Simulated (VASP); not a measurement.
# TiSb2 (I4/mcm) in VASP: further runs

TiSb2 is run at these levels: PBEsol+D3(BJ), PBEsol; tasks: relaxation of cell and atoms.

Program: VASP 6.6.1. These are calculated values, not measurements. Logs are shortened: lines on timing, memory, paths and dates and some standing lists are left out, and cuts for length are marked.

### 1 The cell of the first run

Symmetry: I4/mcm, No. 140, tetragonal system. The conventional cell has a = 6.660 Å, b = 6.660 Å, c = 5.818 Å, α = 90.00°, β = 90.00°, γ = 90.00°. Ti (site symmetry 422) has 2 Ti at 2.91 Å and 8 Sb at 2.92 Å within 3.8 Å. Within 3.8 Å of Sb (site symmetry m2m) lie 11 Sb at 2.85 to 3.58 Å and 4 Ti at 2.92 Å.

### 2 Relaxation of cell and atoms, PBEsol+D3(BJ)

INCAR reads:

```
SYSTEM = TiSb2
ALGO = Normal ; EDIFF = 1E-7
EDIFFG = -0.02 ; ENCUT = 500
GGA = PS ; GGA_COMPAT = .False.
IBRION = 2 ; ISIF = 3
ISMEAR = -1 ; IVDW = 12
LASPH = .True. ; LCHARG = .False.
LREAL = .False. ; LWAVE = .False.
NELM = 120 ; NELMIN = 4
NSW = 80 ; PREC = Accurate
SIGMA = 0.1
```

KPOINTS reads:

```
k-points
0
Gamma
  7 7 7
  0 0 0
```

POSCAR reads:

```
TiSb2
1.0
   -3.3300000000      3.3300000000      2.9090000000
    3.3300000000     -3.3300000000      2.9090000000
    3.3300000000      3.3300000000     -2.9090000000
Ti Sb
2 4
Direct
    0.2500000000      0.2500000000      0.0000000000
    0.7500000000      0.7500000000      0.0000000000
    0.6515600000      0.1515600000      0.8031200000
    0.8484400000      0.6515600000      0.5000000000
    0.1515600000      0.3484400000      0.5000000000
    0.3484400000      0.8484400000      0.1968800000
```

Potentials or basis: VASP PAW PBE potentials, release 64 (Ti_sv, Sb).

The run is started by

```console
$ cat potpaw_PBE.64/Ti_sv/POTCAR potpaw_PBE.64/Sb/POTCAR > POTCAR
$ mpirun -np 1 vasp_std > vasp.out
```

OUTCAR:

```text
SYSTEM = TiSb2
   EDIFF = 1E-7
   EDIFFG = -0.02
   ENCUT = 500
   GGA = PS
   IBRION = 2
   ISIF = 3
   ISMEAR = -1
   IVDW = 12
   LASPH = .True.
   LREAL = .False.
   NELM = 120
   NELMIN = 4
   NSW = 80
   PREC = Accurate
 IVDW          = 12

 ion  position               nearest neighbor table
   1  0.250  0.250  0.000-   2 2.91   2 2.91   5 2.92   5 2.92   4 2.92   4 2.92   3 2.92   6 2.92
                             3 2.92   6 2.92
   2  0.750  0.750  0.000-   1 2.91   1 2.91   4 2.92   4 2.92   5 2.92   5 2.92   6 2.92   3 2.92
                             3 2.92   6 2.92
   3  0.652  0.152  0.803-   6 2.85   2 2.92   1 2.92   2 2.92   1 2.92   6 3.45   6 3.45   4 3.54
                             5 3.54   4 3.54   5 3.54   4 3.58   5 3.58   4 3.58   5 3.58
   4  0.848  0.652  0.500-   5 2.85   2 2.92   1 2.92   2 2.92   1 2.92   5 3.45   5 3.45   6 3.54
                             3 3.54   3 3.54   6 3.54   3 3.58   6 3.58   6 3.58   3 3.58
   5  0.152  0.348  0.500-   4 2.85   1 2.92   2 2.92   1 2.92   2 2.92   4 3.45   4 3.45   6 3.54
                             3 3.54   3 3.54   6 3.54   6 3.58   3 3.58   3 3.58   6 3.58
   6  0.348  0.848  0.197-   3 2.85   1 2.92   2 2.92   1 2.92   2 2.92   3 3.45   3 3.45   4 3.54
                             5 3.54   4 3.54   5 3.54   5 3.58   4 3.58   4 3.58   5 3.58

  LATTYP: Found a body centered tetragonal cell.
 ALAT       =     6.6600000000
 C/A-ratio  =     0.8735735736

  Lattice vectors:

 A1 = (  -3.3300000000,   3.3300000000,   2.9090000000)
 A2 = (   3.3300000000,  -3.3300000000,   2.9090000000)
 A3 = (   3.3300000000,   3.3300000000,  -2.9090000000)

Analysis of symmetry for initial positions (statically):
=====================================================================
 Subroutine PRICEL returns:
 Original cell was already a primitive cell.

 Routine SETGRP: Setting up the symmetry group for a
 body centered tetragonal supercell.

 Subroutine GETGRP returns: Found 16 space group operations
 (whereof  8 operations were pure point group operations)
 out of a pool of 16 trial point group operations.

The static configuration has the point symmetry C_4h.
 The point group associated with its full space group is D_4h.

Analysis of symmetry for dynamics (positions and initial velocities):
=====================================================================
 Subroutine PRICEL returns:
 Original cell was already a primitive cell.

 Routine SETGRP: Setting up the symmetry group for a
 body centered tetragonal supercell.

 Subroutine GETGRP returns: Found 16 space group operations
 (whereof  8 operations were pure point group operations)
 out of a pool of 16 trial point group operations.

The dynamic configuration has the point symmetry C_4h.
 The point group associated with its full space group is D_4h.

 Subroutine INISYM returns: Found 16 space group operations
 (whereof  8 operations are pure point group operations),
 and found     1 'primitive' translations

----------------------------------------------------------------------------------------

                                     Primitive cell

  volume of cell :     129.0304

  direct lattice vectors                    reciprocal lattice vectors
    -3.330000000  3.330000000  2.909000000     0.000000000  0.150150150  0.171880371
     3.330000000 -3.330000000  2.909000000     0.150150150  0.000000000  0.171880371
     3.330000000  3.330000000 -2.909000000     0.150150150  0.150150150  0.000000000

  length of vectors
     5.535348318  5.535348318  5.535348318     0.228227802  0.228227802  0.212344379

  position of ions in fractional coordinates (direct lattice)
     0.250000000  0.250000000  0.000000000
     0.750000000  0.750000000  0.000000000
     0.651560000  0.151560000  0.803120000
     0.848440000  0.651560000  0.500000000
     0.151560000  0.348440000  0.500000000
     0.348440000  0.848440000  0.196880000

  ion indices of the primitive-cell ions
   primitive index   ion index
                 1           1
                 2           2
                 3           3
                 4           4
                 5           5
                 6           6

----------------------------------------------------------------------------------------

 KPOINTS: k-points

Automatic generation of k-mesh.
 Grid dimensions read from file:
 generate k-points for:    7    7    7

 Generating k-lattice:

  Cartesian coordinates                     Fractional coordinates (reciprocal lattice)
     0.000000000  0.021450021  0.024554339     0.142857143  0.000000000 -0.000000000
     0.021450021  0.000000000  0.024554339     0.000000000  0.142857143 -0.000000000
     0.021450021  0.021450021  0.000000000     0.000000000  0.000000000  0.142857143

  Length of vectors
     0.032603972  0.032603972  0.030334911

  Shift w.r.t. Gamma in fractional coordinates (k-lattice)
     0.000000000  0.000000000  0.000000000

 Subroutine IBZKPT returns following result:
 ===========================================

 Found     40 irreducible k-points:

 Following reciprocal coordinates:
            Coordinates               Weight
  0.000000  0.000000  0.000000      1.000000
  0.142857 -0.000000  0.000000      8.000000
  0.285714 -0.000000  0.000000      8.000000
  0.428571 -0.000000  0.000000      8.000000
  0.142857  0.142857  0.000000      8.000000
  0.285714  0.142857  0.000000     16.000000
[... 16 lines left out ...]
 -0.142857  0.285714  0.142857      8.000000
 -0.428571  0.428571  0.142857      8.000000
 [... further k-points ...]
   k-points           NKPTS =     40   k-points in BZ     NKDIM =     40   number of bands    NBANDS=     26
   number of dos      NEDOS =    301   number of ions     NIONS =      6
   total plane-waves  NPLWV =  64000
   dimension x,y,z NGX =    40 NGY =   40 NGZ =   40
   dimension x,y,z NGXF=    80 NGYF=   80 NGZF=   80
   ions per type =               2   4
   NGX,Y,Z   is equivalent  to a cutoff of  12.01, 12.01, 12.01 a.u.
   NGXF,Y,Z  is equivalent  to a cutoff of  24.03, 24.03, 24.03 a.u.
 SYSTEM =  TiSb2
   PREC   = accura    normal or accurate (medium, high low for compatibility)
   ISTART =      0    job   : 0-new  1-cont  2-samecut
   ICHARG =      2    charge: 1-file 2-atom 10-const
   ISPIN  =      1    spin polarized calculation?
   LNONCOLLINEAR =      F non collinear calculations
   LSORBIT =      F    spin-orbit coupling
   LASPH  =      T    aspherical Exc in radial PAW
   ENCUT  =  500.0 eV  36.75 Ry    6.06 a.u.  10.09 10.09 10.09*2*pi/ulx,y,z
   NELM   =    120;   NELMIN=  4; NELMDL= -5     # of ELM steps
   EDIFF  = 0.1E-06   stopping-criterion for ELM
   LREAL  =      F    real-space projection
   EDIFFG = -.2E-01   stopping-criterion for IOM
   NSW    =     80    number of steps for IOM
   IBRION =      2    ionic relax: 0-MD 1-quasi-New 2-CG
   NFREE  =      1    steps in history (QN), initial steepest desc. (CG)
   ISIF   =      3    stress and relaxation
   ISYM   =      2    0-nonsym 1-usesym 2-fastsym
   POTIM  = 0.5000    time-step for ionic-motion
   TEBEG  =    0.0;   TEEND  =   0.0 temperature during run
   PSTRESS=    0.0 pullay stress
   NELECT =      44.0000    total number of electrons
   NUPDOWN=      -1.0000    fix difference up-down
   EMIN   =  10.00;   EMAX   =-10.00  energy-range for DOS
   EFERMI =   0.00;   METHOD = LEGACY
   ISMEAR =    -1;   SIGMA  =   0.10  broadening in eV -4-tet -1-fermi 0-gaus
   EFERMI_NEDOS =   21; number of points for ismear=-14 and -15
   IALGO  =     38    algorithm
   IMIX   =      4    mixing-type and parameters
     AMIX     =   0.40;   BMIX     =  1.00
     AMIX_MAG =   1.60;   BMIX_MAG =  1.00
  volume/ion in A,a.u.               =      21.51       145.12
  Fermi-wavevector in a.u.,A,eV,Ry     =   1.143743  2.161360 17.798425  1.308147
  Thomas-Fermi vector in A             =   2.280437
   LORBIT       =      0    0 simple, 1 ext, 2 COOP (PROOUT), +10 PAW based schemes
   GGA     = PS    functional components
   LHFCALC =     F    Hartree Fock is set to
   AEXX    =    0.0000 exact exchange contribution
   IVDW    =    12    specifies the selected vdW correction
   LEPSILON=     F    determine dielectric tensor
   LRPA    =     F    only Hartree local field effects (RPA)
 conjugate gradient relaxation of ions
 non-spin polarized calculation
  energy-cutoff  :      500.00
  volume of cell :      129.03
 maximum number of plane-waves:      3300
   NGX = 21   NGY = 21   NGZ = 21

--------------------------------------- Ionic step        1  -------------------------------------------

 number of electron      43.9999993 magnetization

 Free energy of the ion-electron system (eV)
  ---------------------------------------------------
  ext. energy  EPLUGINS =         0.00000000
  ---------------------------------------------------
  free energy    TOTEN  =       -37.73499280 eV

  energy without entropy =      -37.66881878  energy(sigma->0) =      -37.70190579

 E-fermi :   9.5220     XC(G=0): -11.0725

 val. band max:        9.4443143073   @ k =  -0.4286  -0.4286   0.2857
 cond. band min:       9.5335616493   @ k =  -0.2857  -0.2857   0.2857
 fundamental gap:      0.0892473420
 Fermi energy:         9.5219585693

 k-point     1 :       0.0000    0.0000    0.0000
  band No.  band energies     occupation
      1     -47.2251      2.00000
      2     -47.1831      2.00000
      3     -23.7217      2.00000
      4     -23.6459      2.00000
      5     -23.6459      2.00000
      6     -23.6037      2.00000
[... 685 lines left out ...]
     25      10.7062      0.00001
     26      10.8789      0.00000

 [... further k-points ...]

------------------------ aborting loop because EDIFF is reached ----------------------------------------

 Edisp (eV)   -3.50036

 E8    (eV) :    -2.4170

  FORCE on cell =-STRESS in cart. coord.  units (eV):
  Direction    XX          YY          ZZ          XY          YZ          ZX
  --------------------------------------------------------------------------------------
  -------------------------------------------------------------------------------------
  Total      -4.90708    -4.90708    -6.02518     0.00000     0.00000    -0.00000
  in kB     -60.93150   -60.93150   -74.81501     0.00000     0.00000    -0.00000
  external pressure =      -65.56 kB  Pullay stress =        0.00 kB
[... 289 lines left out ...]
  energy  without entropy=      -41.3842729478  energy(sigma->0) =      -41.41504007

--------------------------------------- Ionic step        8  -------------------------------------------

 number of electron      43.9999997 magnetization

 Free energy of the ion-electron system (eV)
  ---------------------------------------------------
  ext. energy  EPLUGINS =         0.00000000
  ---------------------------------------------------
  free energy    TOTEN  =       -37.67873483 eV

  energy without entropy =      -37.61736287  energy(sigma->0) =      -37.64804885

 E-fermi :  10.5216     XC(G=0): -11.4042

 val. band max:       10.4834584779   @ k =   0.2857   0.2857   0.1429
 cond. band min:      10.5231178867   @ k =  -0.2857  -0.2857   0.1429
 fundamental gap:      0.0396594088
 Fermi energy:        10.5215814589

 k-point     1 :       0.0000    0.0000    0.0000
  band No.  band energies     occupation
      1     -46.0448      2.00000
      2     -45.9793      2.00000
      3     -22.6264      2.00000
      4     -22.4973      2.00000
      5     -22.4973      2.00000
      6     -22.4343      2.00000
[... 685 lines left out ...]
     25      11.8265      0.00000
     26      12.1133      0.00000

 [... further k-points ...]

------------------------ aborting loop because EDIFF is reached ----------------------------------------

 Edisp (eV)   -3.76717

 E8    (eV) :    -2.6021

  FORCE on cell =-STRESS in cart. coord.  units (eV):
  Direction    XX          YY          ZZ          XY          YZ          ZX
  --------------------------------------------------------------------------------------
  -------------------------------------------------------------------------------------
  Total       0.00884     0.00884    -0.00538     0.00000     0.00000     0.00000
  in kB       0.11790     0.11790    -0.07171     0.00000     0.00000     0.00000
  external pressure =        0.05 kB  Pullay stress =        0.00 kB
[... 21 lines left out ...]
  FREE ENERGIE OF THE ION-ELECTRON SYSTEM (eV)
  ---------------------------------------------------
  free  energy   TOTEN  =       -41.4459093246 eV

  energy  without entropy=      -41.3845373659  energy(sigma->0) =      -41.41522335

 reached required accuracy - stopping structural energy minimisation
```

Run time: 18 min. Hardware: 1 thread of AMD EPYC 7R43 (Zen 3), shared host; peak memory 0.29 GiB.

What came out:

```
Free energy                           : -41.4459 eV
Relaxed volume                        : 20.03 Å³/atom
Relaxed cell                          : a = 5.412 Å, b = 5.412 Å, c = 5.412 Å, α = 105.55°, β = 105.55°, γ = 117.63°
Space group after relaxing (to 0.1 Å) : I4/mcm (No. 140)
Energy gained by relaxing             : 35.1 meV/atom
Ionic steps                           : 8
Pressure after relaxing               : 0.0 GPa
Band gap on the k mesh                : zero (bands 22 and 23 overlap by 0.50 eV)
Dispersion energy per atom            : -0.628 eV
```

Step by step:
| step | energy change (eV) | largest force (eV/Å) | pressure (GPa) | volume (Å³) |
| --- | --- | --- | --- | --- |
| 1 | 0.0000 | 0.2052 | -6.56 | 129.03 |
| 2 | -0.0423 | 0.2436 | 7.78 | 113.28 |
| 3 | -0.1967 | 0.2285 | 0.13 | 120.28 |
| 4 | -0.1967 | 0.2289 | 0.29 | 120.11 |
| 5 | -0.2099 | 0.0430 | 0.20 | 120.00 |
| 6 | -0.2105 | 0.0022 | 0.18 | 119.96 |
| 7 | -0.2105 | 0.0005 | -0.17 | 120.34 |
| 8 | -0.2106 | 0.0014 | 0.01 | 120.15 |

Final structure:
```
Ti Sb
1.0
    -3.27387    3.27387    2.80259
     3.27387   -3.27387    2.80259
     3.27387    3.27387   -2.80259
Ti Sb
2 4
Direct
  0.25000 0.25000 0.00000
  0.75000 0.75000 0.00000
  0.65355 0.15355 0.80709
  0.84645 0.65355 0.50000
  0.15355 0.34645 0.50000
  0.34645 0.84645 0.19291
```

Levels at points of the mesh, in eV from the Fermi level:
| k point | band 20 | band 21 | band 22 | band 23 | band 24 | band 25 |
| --- | --- | --- | --- | --- | --- | --- |
| (0.00, 0.00, 0.00) | -2.43 | -1.79 | -0.95 | 0.43 | 0.89 | 1.64 |

Caveat: the PAW data sets were made with another functional, which shifts forces and pressure a little; spin-orbit coupling is left out, which moves the levels of the heavy elements.

### 3 Relaxation of cell and atoms, PBEsol

INCAR reads:

```
PREC = Accurate
ENCUT = 500
EDIFF = 1E-7
ISMEAR = -1
SIGMA = 0.1
LREAL = F
LASPH = T
NELM = 120
ALGO = Normal
ISIF = 3
LWAVE = F
LCHARG = F
GGA = PS
IBRION = 2
NSW = 80
EDIFFG = -0.02
GGA_COMPAT = F
NELMIN = 4
```

KPOINTS reads:

```
regular mesh
0
Gamma
  7 7 7
```

POSCAR is that of step 2.

Potentials or basis: VASP PAW PBE potentials, release 64 (Ti_sv, Sb).

The run is started by

```console
$ cat potpaw_PBE.64/Ti_sv/POTCAR potpaw_PBE.64/Sb/POTCAR > POTCAR
$ mpirun -np 1 vasp_std > vasp.out
```

Wall time 11 min (1 thread of AMD EPYC 7R43 (Zen 3), shared host); peak memory 0.28 GiB.

It converged, with:

```yaml
Free_energy: -37.7680 eV
Relaxed_volume: 20.98 Å³/atom
Relaxed_cell: a = 5.496 Å, b = 5.496 Å, c = 5.496 Å, α = 105.66°, β = 105.66°, γ = 117.40°
Space_group_after_relaxing_to_0.1_Å: I4/mcm (No. 140)
Energy_gained_by_relaxing: 5.5 meV/atom
Ionic_steps: 5
Pressure_after_relaxing: 0.0 GPa
Band_gap_on_the_k_mesh: zero (bands 22 and 23 overlap by 0.45 eV)
```

Step by step:
```tsv
step	energy change (eV)	largest force (eV/Å)	pressure (GPa)	volume (Å³)
1	0.0000	0.2031	-2.07	129.03
2	-0.0190	0.1075	1.78	123.90
3	-0.0271	0.1429	0.35	125.67
4	-0.0328	0.0294	0.09	125.86
5	-0.0330	0.0011	0.02	125.91
```

Final structure:
```
Ti Sb
1.0
    -3.32038    3.32038    2.85504
     3.32038   -3.32038    2.85504
     3.32038    3.32038   -2.85504
Ti Sb
2 4
Direct
  0.25000 0.25000 0.00000
  0.75000 0.75000 0.00000
  0.65325 0.15325 0.80651
  0.84675 0.65325 0.50000
  0.15325 0.34675 0.50000
  0.34675 0.84675 0.19349
```

Levels at points of the mesh, in eV from the Fermi level:
```tsv
k point	band 18	band 19	band 20	band 21	band 22	band 23	band 24	band 25	band 26
(0.00, 0.00, 0.00)	-3.06	-3.06	-2.42	-1.67	-0.88	0.41	0.85	1.50	1.50
```

Caveat: the PAW data sets were made with another functional, which shifts forces and pressure a little; spin-orbit coupling is left out, which moves the levels of the heavy elements.

The gap in the log of VASP goes by the Fermi energy; the results here count the filled bands.